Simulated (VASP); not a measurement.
# NbGeAs in VASP: notebook, part 2 of 2

VASP 6.6.1. The steps go on from the part before.

## 5. Single point, PBEsol

INCAR reads:

```
SYSTEM = NbGeAs
ALGO = Normal ; EDIFF = 1E-6
ENCUT = 520 ; GGA = PS
ISIF = 2 ; ISMEAR = 0
LASPH = .True. ; LCHARG = .True.
LELF = .True. ; LREAL = .False.
LVHAR = .True. ; LWAVE = .False.
NBANDS = 41 ; NELM = 100
PREC = Accurate ; SIGMA = 0.1
```

KPOINTS reads:

```
k-points
0
Gamma
  5 5 3
  0 0 0
```

POSCAR reads:

```
NbGeAs
1.0
    3.5923100000      0.0000000000      0.0000000000
    0.0000000000      3.5923100000      0.0000000000
    0.0000000000      0.0000000000      7.9712700000
Nb Ge As
2 2 2
Direct
    0.0000000000      0.5000000000      0.7384200000
    0.5069593103      0.0000000000      0.2615800000
    0.0000000000      0.0000000000      0.0000000000
    0.5000000000      0.5000000000      0.0000000000
    0.0000000000      0.5000000000      0.3908200000
    0.5000000000      0.0000000000      0.6091800000
```

Potentials or basis: VASP PAW PBE potentials, release 64 (Nb_sv, Ge_d, As).

On the command line:

```sh
cat potpaw_PBE.64/Nb_sv/POTCAR potpaw_PBE.64/Ge_d/POTCAR potpaw_PBE.64/As/POTCAR > POTCAR
mpirun -np 1 vasp_std > vasp.out
```

OUTCAR:

```text
SYSTEM = NbGeAs
   EDIFF = 1E-6
   ENCUT = 520
   GGA = PS
   ISIF = 2
   ISMEAR = 0
   LASPH = .True.
   LREAL = .False.
   NELM = 100
   PREC = Accurate

 ion  position               nearest neighbor table
   1  0.000  0.500  0.738-   6 2.74   6 2.74   6 2.74   6 2.74   4 2.75   4 2.75   3 2.75   3 2.75
                             5 2.77
   2  0.507  0.000  0.262-   5 2.72   5 2.72   3 2.74   4 2.75   4 2.75   5 2.76   5 2.76   3 2.77
                             6 2.77
   3  0.000  0.000  0.000-   4 2.54   4 2.54   4 2.54   4 2.54   2 2.74   1 2.75   1 2.75   2 2.77

   4  0.500  0.500  0.000-   3 2.54   3 2.54   3 2.54   3 2.54   1 2.75   1 2.75   2 2.75   2 2.75

   5  0.000  0.500  0.391-   2 2.72   2 2.72   2 2.76   2 2.76   1 2.77
   6  0.500  0.000  0.609-   1 2.74   1 2.74   1 2.74   1 2.74   2 2.77

  LATTYP: Found a simple tetragonal cell.
 ALAT       =     3.5923100000
 C/A-ratio  =     2.2189816580

  Lattice vectors:

 A1 = (   3.5923100000,   0.0000000000,   0.0000000000)
 A2 = (   0.0000000000,   3.5923100000,   0.0000000000)
 A3 = (   0.0000000000,   0.0000000000,   7.9712700000)

Analysis of symmetry for initial positions (statically):
=====================================================================
 Subroutine PRICEL returns:
 Original cell was already a primitive cell.

 Routine SETGRP: Setting up the symmetry group for a
 simple tetragonal supercell.

 Subroutine GETGRP returns: Found  2 space group operations
 (whereof  2 operations were pure point group operations)
 out of a pool of 16 trial point group operations.

The static configuration has the point symmetry C_1h.

Analysis of symmetry for dynamics (positions and initial velocities):
=====================================================================
 Subroutine PRICEL returns:
 Original cell was already a primitive cell.

 Routine SETGRP: Setting up the symmetry group for a
 simple tetragonal supercell.

 Subroutine GETGRP returns: Found  2 space group operations
 (whereof  2 operations were pure point group operations)
 out of a pool of 16 trial point group operations.

The dynamic configuration has the point symmetry C_1h.

 Subroutine INISYM returns: Found  2 space group operations
 (whereof  2 operations are pure point group operations),
 and found     1 'primitive' translations

----------------------------------------------------------------------------------------

                                     Primitive cell

  volume of cell :     102.8668

  direct lattice vectors                    reciprocal lattice vectors
     3.592310000  0.000000000  0.000000000     0.278372412  0.000000000  0.000000000
     0.000000000  3.592310000  0.000000000     0.000000000  0.278372412  0.000000000
     0.000000000  0.000000000  7.971270000     0.000000000  0.000000000  0.125450524

  length of vectors
     3.592310000  3.592310000  7.971270000     0.278372412  0.278372412  0.125450524

  position of ions in fractional coordinates (direct lattice)
     0.000000000  0.500000000  0.738420000
[... 35 lines left out ...]

 Subroutine IBZKPT returns following result:
 ===========================================

 Found     24 irreducible k-points:

 Following reciprocal coordinates:
            Coordinates               Weight
  0.000000  0.000000  0.000000      1.000000
  0.200000  0.000000  0.000000      2.000000
  0.000000  0.200000  0.000000      2.000000
  0.400000  0.000000  0.000000      2.000000
  0.000000  0.400000  0.000000      2.000000
  0.200000  0.200000  0.000000      4.000000
[... 16 lines left out ...]
  0.400000  0.400000  0.333333      4.000000
 -0.400000  0.400000  0.333333      4.000000
   k-points           NKPTS =     24   k-points in BZ     NKDIM =     24   number of bands    NBANDS=     41
   number of dos      NEDOS =    301   number of ions     NIONS =      6
   total plane-waves  NPLWV =  47040
   dimension x,y,z NGX =    28 NGY =   28 NGZ =   60
   dimension x,y,z NGXF=    56 NGYF=   56 NGZF=  120
   ions per type =               2   2   2
   NGX,Y,Z   is equivalent  to a cutoff of  12.96, 12.96, 12.51 a.u.
   NGXF,Y,Z  is equivalent  to a cutoff of  25.92, 25.92, 25.03 a.u.
 SYSTEM =  NbGeAs
   PREC   = accura    normal or accurate (medium, high low for compatibility)
   ISTART =      0    job   : 0-new  1-cont  2-samecut
   ICHARG =      2    charge: 1-file 2-atom 10-const
   ISPIN  =      1    spin polarized calculation?
   LNONCOLLINEAR =      F non collinear calculations
   LSORBIT =      F    spin-orbit coupling
   LASPH  =      T    aspherical Exc in radial PAW
   ENCUT  =  520.0 eV  38.22 Ry    6.18 a.u.   6.68  6.68 14.82*2*pi/ulx,y,z
   NELM   =    100;   NELMIN=  2; NELMDL= -5     # of ELM steps
   EDIFF  = 0.1E-05   stopping-criterion for ELM
   LREAL  =      F    real-space projection
   EDIFFG = 0.1E-04   stopping-criterion for IOM
   NSW    =      0    number of steps for IOM
   IBRION =     -1    ionic relax: 0-MD 1-quasi-New 2-CG
   NFREE  =      0    steps in history (QN), initial steepest desc. (CG)
   ISIF   =      2    stress and relaxation
   ISYM   =      2    0-nonsym 1-usesym 2-fastsym
   POTIM  = 0.5000    time-step for ionic-motion
   TEBEG  =    0.0;   TEEND  =   0.0 temperature during run
   PSTRESS=    0.0 pullay stress
   NELECT =      64.0000    total number of electrons
   NUPDOWN=      -1.0000    fix difference up-down
   EMIN   =  10.00;   EMAX   =-10.00  energy-range for DOS
   EFERMI =   0.00;   METHOD = LEGACY
   ISMEAR =     0;   SIGMA  =   0.10  broadening in eV -4-tet -1-fermi 0-gaus
   EFERMI_NEDOS =   21; number of points for ismear=-14 and -15
   IALGO  =     38    algorithm
   IMIX   =      4    mixing-type and parameters
     AMIX     =   0.40;   BMIX     =  1.00
     AMIX_MAG =   1.60;   BMIX_MAG =  1.00
  volume/ion in A,a.u.               =      17.14       115.70
  Fermi-wavevector in a.u.,A,eV,Ry     =   1.397579  2.641042 26.575277  1.953228
  Thomas-Fermi vector in A             =   2.520822
   LORBIT       =      0    0 simple, 1 ext, 2 COOP (PROOUT), +10 PAW based schemes
   GGA     = PS    functional components
   LHFCALC =     F    Hartree Fock is set to
   AEXX    =    0.0000 exact exchange contribution
   IVDW    =     0    specifies the selected vdW correction
   LEPSILON=     F    determine dielectric tensor
   LRPA    =     F    only Hartree local field effects (RPA)
 non-spin polarized calculation
 Gauss-broadening in eV      SIGMA  =   0.10
  energy-cutoff  :      520.00
  volume of cell :      102.87
 maximum number of plane-waves:      2795
   NGX = 13   NGY = 13   NGZ = 29

 number of electron      63.9999995 magnetization

 Free energy of the ion-electron system (eV)
  ---------------------------------------------------
  ext. energy  EPLUGINS =         0.00000000
  ---------------------------------------------------
  free energy    TOTEN  =       -45.15430711 eV

  energy without entropy =      -45.14505951  energy(sigma->0) =      -45.14968331

 E-fermi :   9.2096     XC(G=0): -11.9982

 val. band max:        9.1898975651   @ k =   0.0000   0.0000   0.0000
 cond. band min:       9.2400894202   @ k =   0.0000   0.2000   0.0000
 fundamental gap:      0.0501918551
 Fermi energy:         9.2095806957

 k-point     1 :       0.0000    0.0000    0.0000
  band No.  band energies     occupation
      1     -46.0481      2.00000
      2     -46.0470      2.00000
      3     -22.1738      2.00000
      4     -22.1451      2.00000
      5     -22.1300      2.00000
      6     -22.1298      2.00000
[... 1045 lines left out ...]
     40      13.5068      0.00000
     41      14.1437      0.00000

------------------------ aborting loop because EDIFF is reached ----------------------------------------

  FORCE on cell =-STRESS in cart. coord.  units (eV):
  Direction    XX          YY          ZZ          XY          YZ          ZX
  --------------------------------------------------------------------------------------
  -------------------------------------------------------------------------------------
  Total       -2.3414699     -2.3567068     -3.1096665      0.0000000      0.0000000      0.0061160
  in kB      -36.4690140    -36.7063325    -48.4338809      0.0000000      0.0000000      0.0952588
  external PRESSURE =     -40.5364091 kB  Pullay stress =       0.0000000 kB

 VOLUME and BASIS-vectors are now :
 -----------------------------------------------------------------------------
  energy-cutoff  :      520.00
  volume of cell :      102.87
      direct lattice vectors                 reciprocal lattice vectors
     3.592310000  0.000000000  0.000000000     0.278372412  0.000000000  0.000000000
     0.000000000  3.592310000  0.000000000     0.000000000  0.278372412  0.000000000
     0.000000000  0.000000000  7.971270000     0.000000000  0.000000000  0.125450524

 POSITION                                       TOTAL-FORCE (eV/Angst)
 -----------------------------------------------------------------------------------
      0.00000      1.79615      5.88615        -0.012223      0.000000      0.069833
      1.82115      0.00000      2.08512        -0.217761      0.000000     -0.069438
      0.00000      0.00000      0.00000         0.075363      0.000000     -0.002943
      1.79615      1.79615      0.00000         0.005726      0.000000      0.000316
      0.00000      1.79615      3.11533         0.123992      0.000000     -0.009806
      1.79615      0.00000      4.85594         0.024903      0.000000      0.012039
 -----------------------------------------------------------------------------------
    total drift:                                0.000060      0.000000      0.000064

  FREE ENERGIE OF THE ION-ELECTRON SYSTEM (eV)
  ---------------------------------------------------
  free  energy   TOTEN  =       -45.1543071097 eV

  energy  without entropy=      -45.1450595056  energy(sigma->0) =      -45.14968331
```

It took 67 s on 1 thread of AMD EPYC 9R45 (Zen 5), shared host; peak memory 0.22 GiB.

Results:

```yaml
Free_energy: -45.1543 eV
Pressure: -4.1 GPa
Largest_force: 0.229 eV/Å
Band_gap_on_the_k_mesh: zero (bands 32 and 33 overlap by 0.33 eV)
```

Forces in eV/Å, atoms in the order of the input:
```
Nb  -0.012  0.000  0.070
Nb  -0.218  0.000 -0.069
Ge   0.075  0.000 -0.003
Ge   0.006  0.000  0.000
As   0.124  0.000 -0.010
As   0.025  0.000  0.012
```

Caveat: the PAW data sets were made with another functional, which shifts forces and pressure a little.

## 6. Single point, PBEsol

INCAR reads:

```
SYSTEM = NbGeAs
PREC = Accurate
ENCUT = 520
EDIFF = 1E-7
ISMEAR = 0
SIGMA = 0.1
LREAL = .False.
LASPH = .True.
NELM = 60
ALGO = Normal
ISIF = 2
LWAVE = .False.
LCHARG = .False.
GGA = PS
NBANDS = 41
```

KPOINTS reads:

```
regular mesh
0
Gamma
  5 5 3
  0 0 0
```

Edit POSCAR of step 5 so:

```diff
@@ -9,3 +9,3 @@
     0.0000000000      0.5000000000      0.7384200000
-    0.5069593103      0.0000000000      0.2615800000
+    0.5139186206      0.0000000000      0.2615800000
     0.0000000000      0.0000000000      0.0000000000
```

Potentials or basis: VASP PAW PBE potentials, release 64 (Nb_sv, Ge_d, As).

On the command line:

```sh
cat potpaw_PBE.64/Nb_sv/POTCAR potpaw_PBE.64/Ge_d/POTCAR potpaw_PBE.64/As/POTCAR > POTCAR
mpirun -np 1 vasp_std > vasp.out
```

OUTCAR:

```text
SYSTEM = NbGeAs
   PREC = Accurate
   ENCUT = 520
   EDIFF = 1E-7
   ISMEAR = 0
   LREAL = .False.
   LASPH = .True.
   NELM = 60
   ISIF = 2
   GGA = PS

 ion  position               nearest neighbor table
   1  0.000  0.500  0.738-   6 2.74   6 2.74   6 2.74   6 2.74   4 2.75   4 2.75   3 2.75   3 2.75
                             5 2.77
   2  0.514  0.000  0.262-   5 2.71   5 2.71   3 2.72   4 2.75   4 2.75   6 2.77   5 2.77   5 2.77
                             3 2.78
   3  0.000  0.000  0.000-   4 2.54   4 2.54   4 2.54   4 2.54   2 2.72   1 2.75   1 2.75   2 2.78

   4  0.500  0.500  0.000-   3 2.54   3 2.54   3 2.54   3 2.54   1 2.75   1 2.75   2 2.75   2 2.75

   5  0.000  0.500  0.391-   2 2.71   2 2.71   1 2.77   2 2.77   2 2.77
   6  0.500  0.000  0.609-   1 2.74   1 2.74   1 2.74   1 2.74   2 2.77

  LATTYP: Found a simple tetragonal cell.
 ALAT       =     3.5923100000
 C/A-ratio  =     2.2189816580

  Lattice vectors:

 A1 = (   3.5923100000,   0.0000000000,   0.0000000000)
 A2 = (   0.0000000000,   3.5923100000,   0.0000000000)
 A3 = (   0.0000000000,   0.0000000000,   7.9712700000)

Analysis of symmetry for initial positions (statically):
=====================================================================
 Subroutine PRICEL returns:
 Original cell was already a primitive cell.

 Routine SETGRP: Setting up the symmetry group for a
 simple tetragonal supercell.

 Subroutine GETGRP returns: Found  2 space group operations
 (whereof  2 operations were pure point group operations)
 out of a pool of 16 trial point group operations.

The static configuration has the point symmetry C_1h.

Analysis of symmetry for dynamics (positions and initial velocities):
=====================================================================
 Subroutine PRICEL returns:
[... 134 lines left out ...]
   IMIX   =      4    mixing-type and parameters
     AMIX     =   0.40;   BMIX     =  1.00
     AMIX_MAG =   1.60;   BMIX_MAG =  1.00
  volume/ion in A,a.u.               =      17.14       115.70
  Fermi-wavevector in a.u.,A,eV,Ry     =   1.397579  2.641042 26.575277  1.953228
  Thomas-Fermi vector in A             =   2.520822
   LORBIT       =      0    0 simple, 1 ext, 2 COOP (PROOUT), +10 PAW based schemes
   GGA     = PS    functional components
   LHFCALC =     F    Hartree Fock is set to
   AEXX    =    0.0000 exact exchange contribution
   IVDW    =     0    specifies the selected vdW correction
   LEPSILON=     F    determine dielectric tensor
   LRPA    =     F    only Hartree local field effects (RPA)
 non-spin polarized calculation
 Gauss-broadening in eV      SIGMA  =   0.10
  energy-cutoff  :      520.00
  volume of cell :      102.87
 maximum number of plane-waves:      2795
   NGX = 13   NGY = 13   NGZ = 29

 number of electron      63.9999994 magnetization

 Free energy of the ion-electron system (eV)
  ---------------------------------------------------
  ext. energy  EPLUGINS =         0.00000000
  ---------------------------------------------------
  free energy    TOTEN  =       -45.14611181 eV

  energy without entropy =      -45.13701093  energy(sigma->0) =      -45.14156137

 E-fermi :   9.2100     XC(G=0): -11.9980

 val. band max:        9.1873051811   @ k =   0.0000   0.0000   0.0000
 cond. band min:       9.2287835604   @ k =   0.0000   0.2000   0.0000
 fundamental gap:      0.0414783793
 Fermi energy:         9.2100440380

 k-point     1 :       0.0000    0.0000    0.0000
  band No.  band energies     occupation
      1     -46.0482      2.00000
      2     -46.0447      2.00000
      3     -22.1728      2.00000
      4     -22.1440      2.00000
      5     -22.1301      2.00000
      6     -22.1299      2.00000
[... 1045 lines left out ...]
     40      13.5255      0.00000
     41      14.1331      0.00000

------------------------ aborting loop because EDIFF is reached ----------------------------------------

  FORCE on cell =-STRESS in cart. coord.  units (eV):
  Direction    XX          YY          ZZ          XY          YZ          ZX
  --------------------------------------------------------------------------------------
  -------------------------------------------------------------------------------------
  Total       -2.3122499     -2.3747960     -3.0725707      0.0000000      0.0000000      0.0125274
  in kB      -36.0139056    -36.9880773    -47.8561032      0.0000000      0.0000000      0.1951183
  external PRESSURE =     -40.2860287 kB  Pullay stress =       0.0000000 kB

 VOLUME and BASIS-vectors are now :
 -----------------------------------------------------------------------------
  energy-cutoff  :      520.00
  volume of cell :      102.87
      direct lattice vectors                 reciprocal lattice vectors
     3.592310000  0.000000000  0.000000000     0.278372412  0.000000000  0.000000000
     0.000000000  3.592310000  0.000000000     0.000000000  0.278372412  0.000000000
     0.000000000  0.000000000  7.971270000     0.000000000  0.000000000  0.125450524

 POSITION                                       TOTAL-FORCE (eV/Angst)
 -----------------------------------------------------------------------------------
      0.00000      1.79615      5.88615        -0.022414      0.000000      0.072501
      1.84615      0.00000      2.08512        -0.438517      0.000000     -0.070511
      0.00000      0.00000      0.00000         0.151511      0.000000     -0.011124
      1.79615      1.79615      0.00000         0.010953      0.000000      0.000850
      0.00000      1.79615      3.11533         0.249372      0.000000     -0.001500
      1.79615      0.00000      4.85594         0.049095      0.000000      0.009784
 -----------------------------------------------------------------------------------
    total drift:                               -0.000134      0.000000     -0.000059

  FREE ENERGIE OF THE ION-ELECTRON SYSTEM (eV)
  ---------------------------------------------------
  free  energy   TOTEN  =       -45.1461118150 eV

  energy  without entropy=      -45.1370109259  energy(sigma->0) =      -45.14156137
```

Run time: 68 s. Hardware: 1 thread of AMD EPYC 9R45 (Zen 5), shared host; peak memory 0.22 GiB.

What came out:

```
Free energy            : -45.1461 eV
Pressure               : -4.0 GPa
Largest force          : 0.444 eV/Å
Band gap on the k mesh : zero (bands 32 and 33 overlap by 0.32 eV)
```

Forces in eV/Å, atoms in the order of the input:
```
Nb  -0.022  0.000  0.073
Nb  -0.439  0.000 -0.071
Ge   0.152  0.000 -0.011
Ge   0.011  0.000  0.001
As   0.249  0.000 -0.002
As   0.049  0.000  0.010
```

Levels at points of the mesh, in eV from the Fermi level:
| k point | band 28 | band 29 | band 30 | band 31 | band 32 | band 33 | band 34 | band 35 | band 36 | band 37 |
| --- | --- | --- | --- | --- | --- | --- | --- | --- | --- | --- |
| (0.00, 0.00, 0.00) | -2.16 | -2.15 | -0.40 | -0.40 | -0.34 | -0.02 | 0.54 | 0.59 | 0.71 | 1.93 |

Caveat: the PAW data sets were made with another functional, which shifts forces and pressure a little.

## 7. The runs side by side

| cell | gap on the mesh (eV) | pressure (GPa) | largest force (eV/Å) |
| --- | --- | --- | --- |
| as given, atomic positions A | none | -4.0 | 0.07 |
| as given, atomic positions B | none | -4.0 | 0.44 |
| as given, atomic positions C | none | -4.1 | 0.23 |
| as given, atomic positions D | none | -4.1 | 0.23 |
| as given, atomic positions E | none | -4.0 | 0.44 |

Alike in all rows: task single point; level PBEsol; potentials or basis VASP PAW PBE potentials, release 64 (Nb_sv, Ge_d, As); no spin polarisation; k mesh 5 × 5 × 3; cutoff (eV) 520; smearing gaussian 0.1 eV.

Caveats: the PAW data sets were made with another functional, which shifts forces and pressure a little.

Total energies depend on the potentials used, so only differences within one code and one set of settings carry meaning.
